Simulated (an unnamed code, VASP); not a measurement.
# GeSe: VASP beside the unnamed code, part 2 of 2

Aim: how closely do two programs agree when they are given the same cell, functional and k mesh? The structure shown is the end of the unnamed-code relaxation below.

VASP 6.6.1 and the unnamed code.

So far. Step 3 (VASP: single point, PBE with D3(BJ), pair 1): The run ends at a pressure of 0.03 GPa, with forces up to 0.019 eV/Å.

### 6. VASP: single point, PBE with D3(BJ), pair 2

Level of this step: PBE with D3(BJ); plane waves and PAW (Se, Ge_d) (VASP).

The same cell, functional, mesh and smearing now go to VASP, with its own data sets.

The input, INCAR:

```
SYSTEM = GeSe
PREC = Accurate
ENCUT = 500
EDIFF = 1E-06
NELM = 120
ISMEAR = -1
SIGMA = 0.02
LREAL = .FALSE.
ALGO = Normal
GGA = PE
IVDW = 12
NBANDS = 49
LORBIT = 11
LWAVE = .FALSE.
LCHARG = .FALSE.
ISIF = 2
LASPH = .TRUE.
GGA_COMPAT = .FALSE.
EFERMI = MIDGAP
KPAR = 2
```

The input, POSCAR:

```
GeSe
1.0
   10.8626492700      0.0000000000      0.0000000000
    0.0000000000      3.8409346800      0.0000000000
    0.0000000000      0.0000000000      4.4900471449
Se Ge
4 4
Direct
    0.8547777014      0.2500000000      0.4996160243
    0.1452222986      0.7500000000      0.5003839757
    0.6452222986      0.7500000000      0.9996160243
    0.3547777014      0.2500000000      0.0003839757
    0.1218782501      0.2500000000      0.1167492361
    0.8781217499      0.7500000000      0.8832507639
    0.3781217499      0.7500000000      0.6167492361
    0.6218782501      0.2500000000      0.3832507639
```

The input, KPOINTS:

```
Automatic mesh
0
Gamma
3 7 6
0 0 0
```

PAW data sets: Se and Ge_d (PBE family, release 64).

Run with:

```bash
> mpirun -np 2 vasp_std
```

Numbers of over 12 decimals in the logs are rounded to 6 here.

The log of the run:

```text
[... set-up lines as in an earlier step ...]
 entering main loop
       N       E                     dE             d eps       ncg     rms          rms(c)
DAV:   1     0.900166633912E+03    0.90017E+03   -0.35737E+04  3970   0.338E+03
DAV:   2     0.144395493216E+03   -0.75577E+03   -0.72492E+03  3136   0.944E+02
DAV:   3    -0.200898409762E+02   -0.16449E+03   -0.15669E+03  3595   0.225E+02
DAV:   4    -0.337526712492E+02   -0.13663E+02   -0.13433E+02  3763   0.711E+01
[...]
DAV:  11    -0.338405852714E+02   -0.32059E-04   -0.58706E-05  4067   0.534E-02    0.124E-02
DAV:  12    -0.338405809366E+02    0.43348E-05   -0.13016E-05  3266   0.195E-02    0.348E-03
DAV:  13    -0.338405813742E+02   -0.43765E-06   -0.25063E-06  2727   0.944E-03
   1 F= -.36708537E+02 E0= -.36708537E+02  d E =-.700288E-10
```

From OUTCAR (step 6):

```text
 Edisp (eV)   -2.86796

  Total       0.90362     0.65307     0.04313     0.00000     0.00000     0.00000
  in kB       7.72813     5.58534     0.36884     0.00000     0.00000     0.00000
  external pressure =        4.56 kB  Pullay stress =        0.00 kB

 POSITION                                       TOTAL-FORCE (eV/Angst)
 -----------------------------------------------------------------------------------
      9.28515      0.96023      2.24330         0.004063     -0.000000     -0.012994
      1.57750      2.88070      2.24675        -0.004063     -0.000000      0.012994
      7.00882      2.88070      4.48832        -0.004063     -0.000000     -0.012994
      3.85383      0.96023      0.00172         0.004063      0.000000      0.012994
      1.32392      0.96023      0.52421        -0.017327      0.000000     -0.014250
      9.53873      2.88070      3.96584         0.017327     -0.000000      0.014250
      4.10740      2.88070      2.76923         0.017327      0.000000     -0.014250
      6.75525      0.96023      1.72081        -0.017327     -0.000000      0.014250
 -----------------------------------------------------------------------------------
    total drift:                               -0.000000     -0.000000      0.000000

  FREE ENERGIE OF THE ION-ELECTRON SYSTEM (eV)
  ---------------------------------------------------
  free  energy   TOTEN  =       -36.7085373486 eV

  energy  without entropy=      -36.7085373486  energy(sigma->0) =      -36.70853735

[... 1 part as in an earlier step ...]

[... 2 further parts left out ...]
[key lines of the parts left out:]
E-fermi :   4.5772
```

The run ends at a pressure of 0.46 GPa, with forces up to 0.022 eV/Å.

### 7. Side by side

What differs besides the data sets and the points named for the pairs above, as far as they apply: the data sets hold 120 valence electrons in the unnamed code (on its PAW soft_1 files) and 80 in VASP. Total energies have different zeros and are not compared.

Both answers:

```csv
quantity,unnamed code,VASP,difference
pressure (GPa),0.44,0.46,-0.02
gap on the k mesh (eV),0.817,0.810,+0.007
```

The largest component of a force difference here is 15 meV/Å. A gap on the mesh is an upper bound, since the band edges may lie between its points.

### 8. The unnamed code: relaxation, PBE with D3(BJ)

This run makes the geometry at which the two programs are then compared. The cell compared in this pair holds 189.28 Å³, against 187.34 Å³ for the pair before.

The structure compared here is the end of the unnamed-code relaxation.

The input, input.yaml:

```yaml
crystal:
  lattice:
    - [11.08209673, 0.0, 0.0]
    - [0.0, 3.91852932, 0.0]
    - [0.0, 0.0, 4.394356708]
  atoms:
    - { symbol: Se, position: [0.8547563, 0.25, 0.4979752] }
    - { symbol: Se, position: [0.1452437, 0.75, 0.5020248] }
    - { symbol: Se, position: [0.6452437, 0.75, 0.9979752] }
    - { symbol: Se, position: [0.3547563, 0.25, 0.0020248] }
    - { symbol: Ge, position: [0.1236143, 0.25, 0.1132236] }
    - { symbol: Ge, position: [0.8763857, 0.75, 0.8867764] }
    - { symbol: Ge, position: [0.3763857, 0.75, 0.6132236] }
    - { symbol: Ge, position: [0.6236143, 0.25, 0.3867764] }
kpoints:
  mp_grid: { grid: [3, 7, 6] }
scf:
  occupations: { method: fermi_dirac, width: 0.02 }
hamiltonian:
  xc: pbe
  pseudopotentials: { kind: paw, paw: { folder: soft_1 } }
  dispersion: d3bj
basis:
  ecutwfc: 600
output:
  forces: true
  stress: true
  write_density: true
  write_potential: true
  elf: true
  volumetric_format: npy
relax:
  f_tol: 0.005
  max_steps: 70
  cell: { stress_tol: 0.02, p_target: 0, fix: [a, b, alpha, beta, gamma] }
```

Run with:

```bash
> dft run input.yaml --threads 4 --pin off --max-ram 10240MiB --backend cpu --events-out ev --progress --plain --runs-dir out
```

The log of the run:

```text
[...]
Crystal: 8 atoms, lattice volume = 190.827 Å³
Basis set: ecut = 600 eV, 6375 PW (Γ), exchange–correlation on 180×64×72 points (8 copies of the dense FFT grid, shifted against one another)
Bands: 72, of which v1, the nominal top of the filled ones, is band 60 counted from 1 (59 counted from 0)
Symmetry: 8 space group operations
[...]
k-points: 32 of 126
[...]
atoms:
    - { symbol: Se, position: [0.855078, 0.250000, 0.495592] }
    - { symbol: Se, position: [0.144922, 0.750000, 0.504408] }
    - { symbol: Se, position: [0.644922, 0.750000, 0.995592] }
    - { symbol: Se, position: [0.355078, 0.250000, 0.00440762] }
    - { symbol: Ge, position: [0.125831, 0.250000, 0.110513] }
    - { symbol: Ge, position: [0.874169, 0.750000, 0.889487] }
    - { symbol: Ge, position: [0.374169, 0.750000, 0.610513] }
    - { symbol: Ge, position: [0.625831, 0.250000, 0.389487] }
[key lines of the parts left out:]
SCF converged after 5 iterations
Free energy (F): -39060.973823 eV
Fermi energy:    8.347774 eV
P = ⅓ Tr σ = -0.3516 GPa (-3.516 kbar)
```

Together with a second run for the bands (not shown), it took 96 s on 4 threads of Arm Neoverse V1, shared host.

### 9. VASP: single point, PBE with D3(BJ), pair 3

The same cell, functional, mesh and smearing now go to VASP, with its own data sets.

INCAR is that of step 6.

The input, POSCAR:

```
GeSe
1.0
   11.0820967300      0.0000000000      0.0000000000
    0.0000000000      3.9185293200      0.0000000000
    0.0000000000      0.0000000000      4.3588347454
Se Ge
4 4
Direct
    0.8550784713      0.2500000000      0.4955923816
    0.1449215287      0.7500000000      0.5044076184
    0.6449215287      0.7500000000      0.9955923816
    0.3550784713      0.2500000000      0.0044076184
    0.1258306707      0.2500000000      0.1105134746
    0.8741693293      0.7500000000      0.8894865254
    0.3741693293      0.7500000000      0.6105134746
    0.6258306707      0.2500000000      0.3894865254
```

KPOINTS is that of step 6.

Run with:

```bash
> mpirun -np 2 vasp_std
```

The log of the run:

```text
[... set-up lines as in an earlier step ...]
 entering main loop
       N       E                     dE             d eps       ncg     rms          rms(c)
DAV:   1     0.903237763376E+03    0.90324E+03   -0.35556E+04  3997   0.335E+03
DAV:   2     0.145601814932E+03   -0.75764E+03   -0.72651E+03  3136   0.953E+02
DAV:   3    -0.203544042804E+02   -0.16596E+03   -0.15783E+03  3641   0.225E+02
DAV:   4    -0.337908142810E+02   -0.13436E+02   -0.13194E+02  3730   0.704E+01
[...]
DAV:  11    -0.338568800900E+02   -0.31761E-04   -0.63032E-05  3988   0.533E-02    0.129E-02
DAV:  12    -0.338568749809E+02    0.51091E-05   -0.13063E-05  3180   0.181E-02    0.322E-03
DAV:  13    -0.338568754738E+02   -0.49282E-06   -0.25833E-06  2771   0.937E-03
   1 F= -.36710636E+02 E0= -.36710636E+02  d E =-.113716E-08
```

Parts of OUTCAR (step 9):

```text
 Edisp (eV)   -2.85376

  Total      -0.69209    -0.51903     0.01821     0.00000     0.00000     0.00000
  in kB      -5.85813    -4.39323     0.15411     0.00000     0.00000     0.00000
  external pressure =       -3.37 kB  Pullay stress =        0.00 kB

 POSITION                                       TOTAL-FORCE (eV/Angst)
 -----------------------------------------------------------------------------------
      9.47606      0.97963      2.16021         0.010629     -0.000000     -0.009530
      1.60603      2.93890      2.19863        -0.010629     -0.000000      0.009530
      7.14708      2.93890      4.33962        -0.010629      0.000000     -0.009530
      3.93501      0.97963      0.01921         0.010629      0.000000      0.009530
      1.39447      0.97963      0.48171        -0.013906      0.000000     -0.010777
      9.68763      2.93890      3.87712         0.013906     -0.000000      0.010777
      4.14658      2.93890      2.66113         0.013906      0.000000     -0.010777
      6.93552      0.97963      1.69771        -0.013906     -0.000000      0.010777
 -----------------------------------------------------------------------------------
    total drift:                                0.000000      0.000000      0.000000

  FREE ENERGIE OF THE ION-ELECTRON SYSTEM (eV)
  ---------------------------------------------------
  free  energy   TOTEN  =       -36.7106361550 eV

  energy  without entropy=      -36.7106361539  energy(sigma->0) =      -36.71063615

[... 1 part as in an earlier step ...]

[... 2 further parts left out ...]
[key lines of the parts left out:]
E-fermi :   4.4274
```

The run ends at a pressure of -0.34 GPa, with forces up to 0.018 eV/Å.

### 10. Side by side

What differs besides the data sets and the points named for the pairs above, as far as they apply: the data sets hold 120 valence electrons in the unnamed code (on its PAW soft_1 files) and 80 in VASP. Total energies have different zeros and are not compared.

Compared:

```csv
quantity,unnamed code,VASP,difference
pressure (GPa),-0.35,-0.34,-0.02
gap on the k mesh (eV),0.670,0.663,+0.006
```

The largest component of a force difference here is 13 meV/Å. A gap on the mesh is an upper bound, since the band edges may lie between its points.

### 11. Outcome

```
difference in gap on the k mesh (single point, PBE with D3(BJ), pair 1) : 0.0071 eV
r.m.s. force difference (single point, PBE with D3(BJ), pair 1)         : 9.7 meV/Å
difference in gap on the k mesh (single point, PBE with D3(BJ), pair 2) : 0.0074 eV
r.m.s. force difference (single point, PBE with D3(BJ), pair 2)         : 9.7 meV/Å
difference in gap on the k mesh (single point, PBE with D3(BJ), pair 3) : 0.0064 eV
r.m.s. force difference (single point, PBE with D3(BJ), pair 3)         : 9.2 meV/Å
```

What this shows: The r.m.s. force difference is 9.7 meV/Å (single point, PBE with D3(BJ), pair 2), within the 12 meV/Å picked in this series as the mark of a large difference. The data sets hold unlike numbers of valence electrons (120 in the unnamed code and 80 in VASP), so part of the differences may come from the potentials. 2 further pairs of this series are not shown here. Such differences can come from data sets, numerical settings and the points named under the comparisons, not from the functional's error against experiment.

[Lines on the potential files, build, host, timing and source positions are cut from VASP's logs without a mark.]

[Logs are printed without paths, hosts, clocks, repeated set-up lines and the standing remarks that a program may print on its own settings, such as how far it seeks lower states.]

[Hosts, paths, dates, database ids (printed as entryN), source tags and the programs' standing remarks are cut or masked in the printed files.]

[VASP runs that did not converge can be left out without a line of their own.]
